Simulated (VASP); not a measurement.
# CdAu (P-6m2) in VASP: further runs, part 2 of 2

VASP 6.6.1. The steps go on from the part before.

## (3) Single point, PBEsol (16.33 Å³/atom)

INCAR reads:

```
SYSTEM = CdAu
PREC = Accurate
ENCUT = 520
EDIFF = 1E-6
ISMEAR = 0
SIGMA = 0.15
LREAL = .False.
LASPH = .True.
NELM = 60
ALGO = Fast
ISIF = 2
LWAVE = .False.
LCHARG = .False.
GGA = PS
NBANDS = 18
```

KPOINTS reads:

```
Automatic mesh
0
Gamma
  18 18 12
  0 0 0
```

POSCAR reads:

```
CdAu
1.0
    3.0994496542      0.0000000000      0.0000000000
   -1.5497248271      2.6842021383      0.0000000000
    0.0000000000      0.0000000000      3.9254529870
Cd Au
1 1
Direct
    0.0000000000      0.0000000000      0.0000000000
    0.3333333333      0.6666666667      0.5000000000
```

Potentials or basis: VASP PAW PBE potentials, release 64 (Cd, Au).

Launch:

```bash
cat potpaw_PBE.64/Cd/POTCAR potpaw_PBE.64/Au/POTCAR > POTCAR
mpirun -np 1 vasp_std > vasp.out
```

OUTCAR:

```text
SYSTEM = CdAu
   PREC = Accurate
   ENCUT = 520
   EDIFF = 1E-6
   ISMEAR = 0
   LREAL = .False.
   LASPH = .True.
   NELM = 60
   ISIF = 2
   GGA = PS

 ion  position               nearest neighbor table
   1  0.000  0.000  0.000-   2 2.66   2 2.66   2 2.66   2 2.66   2 2.66   2 2.66
   2  0.333  0.667  0.500-   1 2.66   1 2.66   1 2.66   1 2.66   1 2.66   1 2.66

  LATTYP: Found a hexagonal cell.
 ALAT       =     3.0994496542
 C/A-ratio  =     1.2665000000

  Lattice vectors:

 A1 = (   3.0994496542,   0.0000000000,   0.0000000000)
 A2 = (  -1.5497248271,   2.6842021383,   0.0000000000)
 A3 = (   0.0000000000,   0.0000000000,   3.9254529870)

Analysis of symmetry for initial positions (statically):
=====================================================================
 Subroutine PRICEL returns:
 Original cell was already a primitive cell.

 Routine SETGRP: Setting up the symmetry group for a
 hexagonal supercell.

 Subroutine GETGRP returns: Found 12 space group operations
 (whereof 12 operations were pure point group operations)
 out of a pool of 24 trial point group operations.

The static configuration has the point symmetry D_3h.

Analysis of symmetry for dynamics (positions and initial velocities):
=====================================================================
 Subroutine PRICEL returns:
 Original cell was already a primitive cell.

 Routine SETGRP: Setting up the symmetry group for a
 hexagonal supercell.

 Subroutine GETGRP returns: Found 12 space group operations
 (whereof 12 operations were pure point group operations)
 out of a pool of 24 trial point group operations.

The dynamic configuration has the point symmetry D_3h.

 Subroutine INISYM returns: Found 12 space group operations
 (whereof 12 operations are pure point group operations),
 and found     1 'primitive' translations

----------------------------------------------------------------------------------------

                                     Primitive cell

  volume of cell :      32.6580

  direct lattice vectors                    reciprocal lattice vectors
     3.099449654  0.000000000  0.000000000     0.322637923  0.186275092  0.000000000
    -1.549724827  2.684202138  0.000000000     0.000000000  0.372550184  0.000000000
     0.000000000  0.000000000  3.925452987     0.000000000  0.000000000  0.254747669

  length of vectors
     3.099449654  3.099449654  3.925452987     0.372550184  0.372550184  0.254747669

  position of ions in fractional coordinates (direct lattice)
     0.000000000  0.000000000  0.000000000
     0.333333333  0.666666667  0.500000000

  ion indices of the primitive-cell ions
   primitive index   ion index
                 1           1
                 2           2

----------------------------------------------------------------------------------------

 KPOINTS: Automatic mesh

Automatic generation of k-mesh.
 Grid dimensions read from file:
 generate k-points for:   18   18   12

 Generating k-lattice:

  Cartesian coordinates                     Fractional coordinates (reciprocal lattice)
     0.017924329  0.010348616  0.000000000     0.055555556  0.000000000  0.000000000
     0.000000000  0.020697232  0.000000000     0.000000000  0.055555556  0.000000000
     0.000000000  0.000000000  0.021228972     0.000000000  0.000000000  0.083333333

  Length of vectors
     0.020697232  0.020697232  0.021228972

  Shift w.r.t. Gamma in fractional coordinates (k-lattice)
     0.000000000  0.000000000  0.000000000

 Subroutine IBZKPT returns following result:
 ===========================================

 Found    259 irreducible k-points:

 Following reciprocal coordinates:
            Coordinates               Weight
  0.000000  0.000000  0.000000      1.000000
  0.055556  0.000000  0.000000      6.000000
  0.111111  0.000000  0.000000      6.000000
  0.166667  0.000000  0.000000      6.000000
  0.222222  0.000000  0.000000      6.000000
  0.277778  0.000000  0.000000      6.000000
[... 16 lines left out ...]
  0.333333  0.111111  0.000000     12.000000
  0.388889  0.111111  0.000000     12.000000
 [... further k-points ...]
   k-points           NKPTS =    259   k-points in BZ     NKDIM =    259   number of bands    NBANDS=     18
   number of dos      NEDOS =    301   number of ions     NIONS =      2
   total plane-waves  NPLWV =  17280
   dimension x,y,z NGX =    24 NGY =   24 NGZ =   30
   dimension x,y,z NGXF=    48 NGYF=   48 NGZF=   60
   ions per type =               1   1
   NGX,Y,Z   is equivalent  to a cutoff of  12.87, 12.87, 12.71 a.u.
   NGXF,Y,Z  is equivalent  to a cutoff of  25.75, 25.75, 25.41 a.u.
 SYSTEM =  CdAu
   PREC   = accura    normal or accurate (medium, high low for compatibility)
   ISTART =      0    job   : 0-new  1-cont  2-samecut
   ICHARG =      2    charge: 1-file 2-atom 10-const
   ISPIN  =      1    spin polarized calculation?
   LNONCOLLINEAR =      F non collinear calculations
   LSORBIT =      F    spin-orbit coupling
   LASPH  =      T    aspherical Exc in radial PAW
   ENCUT  =  520.0 eV  38.22 Ry    6.18 a.u.   5.76  5.76  7.30*2*pi/ulx,y,z
   NELM   =     60;   NELMIN=  2; NELMDL= -5     # of ELM steps
   EDIFF  = 0.1E-05   stopping-criterion for ELM
   LREAL  =      F    real-space projection
   EDIFFG = 0.1E-04   stopping-criterion for IOM
   NSW    =      0    number of steps for IOM
   IBRION =     -1    ionic relax: 0-MD 1-quasi-New 2-CG
   NFREE  =      0    steps in history (QN), initial steepest desc. (CG)
   ISIF   =      2    stress and relaxation
   ISYM   =      2    0-nonsym 1-usesym 2-fastsym
   POTIM  = 0.5000    time-step for ionic-motion
   TEBEG  =    0.0;   TEEND  =   0.0 temperature during run
   PSTRESS=    0.0 pullay stress
   NELECT =      23.0000    total number of electrons
   NUPDOWN=      -1.0000    fix difference up-down
   EMIN   =  10.00;   EMAX   =-10.00  energy-range for DOS
   EFERMI =   0.00;   METHOD = LEGACY
   ISMEAR =     0;   SIGMA  =   0.15  broadening in eV -4-tet -1-fermi 0-gaus
   EFERMI_NEDOS =   21; number of points for ismear=-14 and -15
   IALGO  =     68    algorithm
   IMIX   =      4    mixing-type and parameters
     AMIX     =   0.40;   BMIX     =  1.00
     AMIX_MAG =   1.60;   BMIX_MAG =  1.00
  volume/ion in A,a.u.               =      16.33       110.19
  Fermi-wavevector in a.u.,A,eV,Ry     =   1.456535  2.752452 28.864680  2.121494
  Thomas-Fermi vector in A             =   2.573442
   LORBIT       =      0    0 simple, 1 ext, 2 COOP (PROOUT), +10 PAW based schemes
   GGA     = PS    functional components
   LHFCALC =     F    Hartree Fock is set to
   AEXX    =    0.0000 exact exchange contribution
   IVDW    =     0    specifies the selected vdW correction
   LEPSILON=     F    determine dielectric tensor
   LRPA    =     F    only Hartree local field effects (RPA)
 non-spin polarized calculation
 RMM-DIIS sequential band-by-band and
 Gauss-broadening in eV      SIGMA  =   0.15
  energy-cutoff  :      520.00
  volume of cell :       32.66
 maximum number of plane-waves:       896
 NGX is ok and might be reduce to    24
   NGX = 11   NGY = 11   NGZ = 15

 number of electron      23.0000009 magnetization

 Free energy of the ion-electron system (eV)
  ---------------------------------------------------
  ext. energy  EPLUGINS =         0.00000000
  ---------------------------------------------------
  free energy    TOTEN  =        -4.85348457 eV

  energy without entropy =       -4.84831515  energy(sigma->0) =       -4.85089986

 E-fermi :   7.4505     XC(G=0): -12.9222

 val. band max:        7.4356364224   @ k =   0.3889   0.1111   0.2500
 cond. band min:       7.4899908074   @ k =   0.2778   0.0000   0.2500
 fundamental gap:      0.0543543850
 Fermi energy:         7.4504660285

 k-point     1 :       0.0000    0.0000    0.0000
  band No.  band energies     occupation
      1      -3.2987      2.00000
      2      -2.6232      2.00000
      3      -1.7888      2.00000
      4      -1.7888      2.00000
      5      -1.5750      2.00000
      6      -1.5750      2.00000
[... 10 lines left out ...]
     17      23.6965      0.00000
     18      23.6996      0.00000
[... 463 lines left out ...]
 k-point    24 :       0.3889    0.1111    0.0000
  band No.  band energies     occupation
      1      -2.6007      2.00000
      2      -2.3206      2.00000
      3      -2.0301      2.00000
      4      -1.8977      2.00000
      5      -1.1468      2.00000
      6       0.9985      2.00000
[... 10 lines left out ...]
     17      19.3795      0.00000
     18      21.9344      0.00000

 [... further k-points ...]

------------------------ aborting loop because EDIFF is reached ----------------------------------------

  FORCE on cell =-STRESS in cart. coord.  units (eV):
  Direction    XX          YY          ZZ          XY          YZ          ZX
  --------------------------------------------------------------------------------------
  -------------------------------------------------------------------------------------
  Total        4.4802404      4.4802404      7.9429610      0.0000000     -0.0000000      0.0000000
  in kB      219.7972815    219.7972815    389.6757924      0.0000000     -0.0000000      0.0000000
  external PRESSURE =     276.4234518 kB  Pullay stress =       0.0000000 kB

 VOLUME and BASIS-vectors are now :
 -----------------------------------------------------------------------------
  energy-cutoff  :      520.00
  volume of cell :       32.66
      direct lattice vectors                 reciprocal lattice vectors
     3.099449654  0.000000000  0.000000000     0.322637923  0.186275092  0.000000000
    -1.549724827  2.684202138  0.000000000     0.000000000  0.372550184  0.000000000
     0.000000000  0.000000000  3.925452987     0.000000000  0.000000000  0.254747669

 POSITION                                       TOTAL-FORCE (eV/Angst)
 -----------------------------------------------------------------------------------
      0.00000      0.00000      0.00000         0.000000      0.000000      0.000000
     -0.00000      1.78947      1.96273        -0.000000     -0.000000      0.000000
 -----------------------------------------------------------------------------------
    total drift:                               -0.000000      0.000000     -0.000000

  FREE ENERGIE OF THE ION-ELECTRON SYSTEM (eV)
  ---------------------------------------------------
  free  energy   TOTEN  =        -4.8534845708 eV

  energy  without entropy=       -4.8483151538  energy(sigma->0) =       -4.85089986
```

stdout:

```text
POSCAR found type information on POSCAR CdAu
 POSCAR found :  2 types and       2 ions
 scaLAPACK will be used
 -----------------------------------------------------------------------------
|                                                                             |
|                                                                             |
|     You enforced a specific xc type in the INCAR file but a different       |
|     I HOPE YOU KNOW WHAT YOU ARE DOING!                                     |
|                                                                             |
 -----------------------------------------------------------------------------

 LDA part: xc-table for (Slater+PW92), standard interpolation
 POSCAR, INCAR and KPOINTS ok, starting setup
 FFT: planning ... GRIDC
 FFT: planning ... GRID_SOFT
 FFT: planning ... GRID
 WAVECAR not read
 entering main loop
```

Wall time 47 s (1 thread of Intel Xeon 6975P-C (Granite Rapids), shared host); peak memory 0.27 GiB.

What came out:

```
Free energy            : -4.8535 eV
Pressure               : 27.6 GPa
Band gap on the k mesh : zero (an odd number of electrons rules out a gap without spin polarisation)
```

Levels at points of the mesh, in eV from the Fermi level:
```
           k point  band 8  band 9  band 10  band 11  band 12  band 13  band 14  band 15  band 16  band 17
(0.00, 0.00, 0.00)   -5.01   -5.01    -3.89    -3.89     0.20     5.55    12.47    13.00    13.00    16.25
(0.50, 0.00, 0.00)   -5.24   -3.66    -3.13    -3.12    -0.99     6.10     7.28     7.31     9.58    11.60
(0.00, 0.00, 0.50)   -4.88   -4.52    -4.52    -3.95    -3.95    12.51    12.68    13.75    13.75    15.64
(0.50, 0.00, 0.50)   -4.76   -3.93    -3.09    -1.80    -0.97     1.64     3.27    10.85    11.03    12.12
```

Caveat: the stress differs along the axes, from 22 to 39 GPa; the PAW data sets were made with another functional, which shifts forces and pressure a little; spin-orbit coupling is left out, which moves the levels of the heavy elements.

The gap in the log of VASP goes by the Fermi energy; the results here count the filled bands.